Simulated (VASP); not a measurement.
# LaP (strained measured structure): a PBE single-point calculation in VASP

INCAR

```
ENCUT = 520
ISMEAR = -1
GGA = PE
IBRION = -1
NSW = 0
NBANDS = 15
LCHARG = .TRUE.
EDIFF = 1E-7
NELM = 120
SIGMA = 0.02
LWAVE = .FALSE.
LELF = .TRUE.
ISIF = 2
LREAL = .FALSE.
PREC = Accurate
LASPH = .TRUE.
```

KPOINTS

```
KPOINTS created by Atomic Simulation Environment
0
Gamma
8 8 8
0 0 0
```

KPOINTS_OPT

```
special points
7
Reciprocal
0.0000000000 0.0000000000 0.0000000000 1
0.5000000000 0.0000000000 0.5000000000 1
0.6250000000 0.2500000000 0.6250000000 1
0.3750000000 0.3750000000 0.7500000000 1
0.5000000000 0.5000000000 0.5000000000 1
0.5000000000 0.2500000000 0.7500000000 1
-0.0104170000 0.3640950000 0.3536780000 1
```

POSCAR

```
La P
 1.0000000000000000
     0.0000000000000000    2.8661272265000002    3.0374387733999999
     2.8661272265000002    0.0000000000000000    3.0374387733999999
     2.8661272265000002    2.8661272265000002    0.0000000000000000
 La  P
   1   1
Cartesian
  0.0000000000000000  0.0000000000000000  0.0000000000000000
  2.8661272265000002  2.8661272265000002  3.0374387733999999
```

VASP ran with the recommended PBE PAW datasets (16 valence electrons in the cell).

Command

```
mpirun -np 1 vasp_std
```

OSZICAR

```
N       E                     dE             d eps       ncg     rms          rms(c)
DAV:   1     0.127526841303E+03    0.12753E+03   -0.57469E+03  1770   0.142E+03
DAV:   2     0.874652741899E+00   -0.12665E+03   -0.11402E+03  2177   0.205E+02
DAV:   3    -0.129295248219E+02   -0.13804E+02   -0.13010E+02  2691   0.102E+02
DAV:   4    -0.135152730607E+02   -0.58575E+00   -0.58355E+00  3086   0.176E+01
DAV:   5    -0.135375868743E+02   -0.22314E-01   -0.22309E-01  2478   0.282E+00    0.466E+00
DAV:   6    -0.132300691216E+02    0.30752E+00   -0.10938E+00  2928   0.491E+00    0.317E+00
DAV:   7    -0.132280490950E+02    0.20200E-02   -0.96370E-02  2713   0.211E+00    0.156E+00
DAV:   8    -0.132364576587E+02   -0.84086E-02   -0.34391E-02  2848   0.185E+00    0.240E-01
DAV:   9    -0.132364883405E+02   -0.30682E-04   -0.26603E-03  3003   0.604E-01    0.152E-01
DAV:  10    -0.132364888681E+02   -0.52761E-06   -0.33584E-04  3022   0.215E-01    0.393E-02
DAV:  11    -0.132364878984E+02    0.96972E-06   -0.13516E-04  3147   0.108E-01    0.142E-02
DAV:  12    -0.132364849239E+02    0.29745E-05   -0.11606E-05  2491   0.196E-02    0.438E-03
DAV:  13    -0.132364845738E+02    0.35012E-06   -0.20667E-06  2961   0.101E-02    0.184E-03
DAV:  14    -0.132364844647E+02    0.10908E-06   -0.42602E-08  1257   0.186E-03    0.940E-04
DAV:  15    -0.132364844519E+02    0.12805E-07   -0.12052E-08  1081   0.151E-03
   1 F= -.13236484E+02 E0= -.13236197E+02  d E =-.574391E-03
       N       E                     dE             ncg
DAV:   1     0.255780993257E+04   -0.29636E+04      218
DAV:   2     0.178746175390E+04   -0.77035E+03      258
DAV:   3     0.170962477156E+04   -0.77837E+02      338
DAV:   4     0.170671356740E+04   -0.29112E+01      353
DAV:   5     0.170656281880E+04   -0.15075E+00      285
DAV:   6     0.170655382604E+04   -0.89928E-02      353
DAV:   7     0.170655358988E+04   -0.23617E-03      326
DAV:   8     0.170655357252E+04   -0.17357E-04      368
DAV:   9     0.170655357168E+04   -0.83809E-06      312
DAV:  10     0.170655357166E+04   -0.23719E-07      226
```

From OUTCAR

```
k-points           NKPTS =     59   k-points in BZ     NKDIM =     59   number of bands    NBANDS=     15

   NELECT =      16.0000    total number of electrons

   dimension x,y,z NGX =    32 NGY =   32 NGZ =   30
   dimension x,y,z NGXF=    64 NGYF=   64 NGZF=   60

  energy-cutoff  :      520.00
  volume of cell :       49.90
      direct lattice vectors                 reciprocal lattice vectors
     0.000000000  2.866127227  3.037438773    -0.174451432  0.174451432  0.164612372
     2.866127227  0.000000000  3.037438773     0.174451432 -0.174451432  0.164612372
     2.866127227  2.866127227  0.000000000     0.174451432  0.174451432 -0.164612372

 k-points in reciprocal lattice and weights: KPOINTS created by Atomic Simulation Env
   0.00000000  0.00000000  0.00000000       0.002
   0.12500000 -0.00000000  0.00000000       0.016
   0.25000000 -0.00000000  0.00000000       0.016
   0.37500000  0.00000000  0.00000000       0.016
   0.50000000 -0.00000000  0.00000000       0.008
   0.12500000  0.12500000  0.00000000       0.004
   0.25000000  0.12500000  0.00000000       0.016
   0.37500000  0.12500000  0.00000000       0.016
   ...

 E-fermi :   7.3821

 k-point     1 :       0.0000    0.0000    0.0000
  band No.  band energies     occupation
      1     -24.0795      2.00000
      2      -7.6105      2.00000
      3      -7.6105      2.00000
      4      -7.5730      2.00000
      5      -2.0306      2.00000
      6       7.2807      1.98752
      7       7.5242      0.00164
      8       7.5242      0.00164
      9       8.7484      0.00000
     10       9.2980      0.00000
     11       9.2980      0.00000
     12       9.7366      0.00000
     13      10.2348      0.00000
     14      10.3069      0.00000
     15      11.0213      0.00000

 k-point     2 :       0.1250   -0.0000    0.0000
  band No.  band energies     occupation
      1     -24.0682      2.00000
      2      -7.7752      2.00000
      3      -7.6148      2.00000
      4      -7.5965      2.00000
      5      -1.7570      2.00000
      6       6.6764      2.00000
      7       6.9266      2.00000
      8       7.0178      2.00000
      9       9.0002      0.00000
     10       9.3509      0.00000
     11       9.5102      0.00000
     12      10.1970      0.00000
     13      10.5507      0.00000
     14      10.5557      0.00000
     15      11.0365      0.00000

 k-point     3 :       0.2500   -0.0000    0.0000
  band No.  band energies     occupation
      1     -24.0409      2.00000
      2      -8.1456      2.00000
      3      -7.6350      2.00000
      4      -7.6251      2.00000
      5      -1.1102      2.00000
      6       5.4916      2.00000
      7       6.1410      2.00000
      8       6.2192      2.00000
      9       9.3247      0.00000
     10       9.8161      0.00000
     11       9.9983      0.00000
     12      10.6555      0.00000
     13      10.7848      0.00000
     14      10.8352      0.00000
     15      11.0452      0.00000

 k-point     4 :       0.3750    0.0000    0.0000
  band No.  band energies     occupation
      1     -24.0133      2.00000
      2      -8.4710      2.00000
      3      -7.6721      2.00000
      4      -7.6351      2.00000
      5      -0.4384      2.00000
      6       4.4807      2.00000
      7       5.6170      2.00000
      8       5.6554      2.00000
      9       9.7864      0.00000
     10      10.3186      0.00000
     11      10.3921      0.00000
     12      10.7939      0.00000
     13      10.8518      0.00000
     14      10.9503      0.00000
     15      11.0512      0.00000

 k-point     5 :       0.5000   -0.0000    0.0000
  band No.  band energies     occupation
      1     -24.0018      2.00000
      2      -8.5958      2.00000
      3      -7.6873      2.00000
      4      -7.6392      2.00000
      5      -0.1334      2.00000
      6       4.0664      2.00000
      7       5.4355      2.00000
      8       5.4580      2.00000
      9      10.0860      0.00000
     10      10.4614      0.00000
     11      10.4992      0.00000
     12      10.8254      0.00000
     13      10.8672      0.00000
     14      10.9791      0.00000
     15      11.0536      0.00000

 k-point     6 :       0.1250    0.1250    0.0000
  band No.  band energies     occupation
      1     -24.0667      2.00000
      2      -7.7139      2.00000
      3      -7.6448      2.00000
      4      -7.6448      2.00000
      5      -1.7892      2.00000
      6       6.1121      2.00000
      7       7.3810      1.02746
      8       7.3810      1.02744
      9       8.3492      0.00000
     10       9.7859      0.00000
     11       9.7859      0.00000
     12      10.3158      0.00000
     13      10.5158      0.00000
     14      10.5429      0.00000
     15      11.0371      0.00000

 k-point     7 :       0.2500    0.1250    0.0000
  band No.  band energies     occupation
      1     -24.0464      2.00000
      2      -7.9768      2.00000
      3      -7.6730      2.00000
      4      -7.6642      2.00000
      5      -1.4075      2.00000
      6       5.4444      2.00000
      7       6.7241      2.00000
      8       6.8977      2.00000
      9       8.4937      0.00000
     10      10.0778      0.00000
     11      10.2046      0.00000
     12      10.6107      0.00000
     13      10.7422      0.00000
     14      10.7514      0.00000
     15      11.0466      0.00000

 k-point     8 :       0.3750    0.1250    0.0000
  band No.  band energies     occupation
      1     -24.0190      2.00000
      2      -8.3024      2.00000
      3      -7.7142      2.00000
      4      -7.6832      2.00000
      5      -0.8440      2.00000
      6       4.8694      2.00000
      7       5.9339      2.00000
      8       6.1825      2.00000
      9       9.0825      0.00000
     10      10.3246      0.00000
     11      10.4896      0.00000
     12      10.7808      0.00000
     13      10.8105      0.00000
     14      10.9056      0.00000
     15      11.0401      0.00000

 k-point     9 :       0.5000    0.1250    0.0000
  band No.  band energies     occupation
      1     -24.0005      2.00000
      2      -8.5109      2.00000
      3      -7.7605      2.00000
      4      -7.6695      2.00000
      5      -0.3898      2.00000
      6       4.4075      2.00000
      7       5.6076      2.00000
      8       5.6785      2.00000
      9       9.8427      0.00000
     10      10.4006      0.00000
     11      10.5341      0.00000
     12      10.8036      0.00000
     13      10.8389      0.00000
     14      10.9626      0.00000
     15      11.0324      0.00000

 k-point    10 :      -0.3750    0.1250    0.0000
  band No.  band energies     occupation
      1     -24.0020      2.00000
      2      -8.5160      2.00000
      3      -7.7679      2.00000
      4      -7.6397      2.00000
      5      -0.3234      2.00000
      6       4.3624      2.00000
      7       5.5174      2.00000
      8       5.7268      2.00000
      9       9.9628      0.00000
     10      10.3946      0.00000
     11      10.4291      0.00000
     12      10.7281      0.00000
     13      10.8596      0.00000
     14      10.9652      0.00000
     15      11.0247      0.00000

 k-point    11 :      -0.2500    0.1250    0.0000
  band No.  band energies     occupation
      1     -24.0226      2.00000
      2      -8.3219      2.00000
      3      -7.7254      2.00000
      4      -7.6113      2.00000
      5      -0.7182      2.00000
      6       4.9155      2.00000
      7       5.7314      2.00000
      8       6.1570      2.00000
      9       9.5631      0.00000
     10      10.0283      0.00000
     11      10.3679      0.00000
     12      10.4874      0.00000
     13      10.8515      0.00000
     14      10.9120      0.00000
     15      11.0229      0.00000

 k-point    12 :      -0.1250    0.1250    0.0000
  band No.  band energies     occupation
      1     -24.0501      2.00000
      2      -8.0216      2.00000
      3      -7.6505      2.00000
      4      -7.6009      2.00000
      5      -1.3137      2.00000
      6       5.8649      2.00000
      7       6.2869      2.00000
      8       6.6938      2.00000
      9       9.3306      0.00000
     10       9.6227      0.00000
     11       9.8363      0.00000
     12      10.0641      0.00000
     13      10.7703      0.00000
     14      10.7837      0.00000
     15      11.0341      0.00000

 k-point    13 :       0.2500    0.2500    0.0000
  band No.  band energies     occupation
      1     -24.0360      2.00000
      2      -7.9858      2.00000
      3      -7.7263      2.00000
      4      -7.7263      2.00000
      5      -1.4761      2.00000
      6       5.2862      2.00000
      7       7.2862      1.98357
      8       7.2862      1.98357
      9       7.6829      0.00000
     10      10.4794      0.00000
     11      10.4794      0.00000
     12      10.5049      0.00000
     13      10.7584      0.00000
     14      10.7626      0.00000
     15      11.1053      0.00000

 ...

  Total        4.2118335      4.2118335      0.6863982      0.0000000     -0.0000000     -0.0000000
  in kB      135.2238565    135.2238565     22.0372935      0.0000000     -0.0000000     -0.0000000
  external PRESSURE =      97.4950022 kB  Pullay stress =       0.0000000 kB

 POSITION                                       TOTAL-FORCE (eV/Angst)
 -----------------------------------------------------------------------------------
      0.00000      0.00000      0.00000        -0.000000      0.000000     -0.000000
      2.86613      2.86613      3.03744         0.000000     -0.000000      0.000000
 -----------------------------------------------------------------------------------
    total drift:                                0.000000     -0.000000     -0.000000

  FREE ENERGIE OF THE ION-ELECTRON SYSTEM (eV)
  ---------------------------------------------------
  free  energy   TOTEN  =       -13.2364844519 eV

  energy  without entropy=      -13.2359100609  energy(sigma->0) =      -13.23619726
```

The gap between bands v and c is -0.21 eV (bands overlap: a metal), the least direct gap is 0.00 eV and the pressure is 9.7 GPa.

Band v is the last that the valence electrons fill when counted band by band, and c is the next.

The run took about 42 s on one core of a shared host (Intel Xeon Platinum 8488C) and held 0.23 GiB at most.
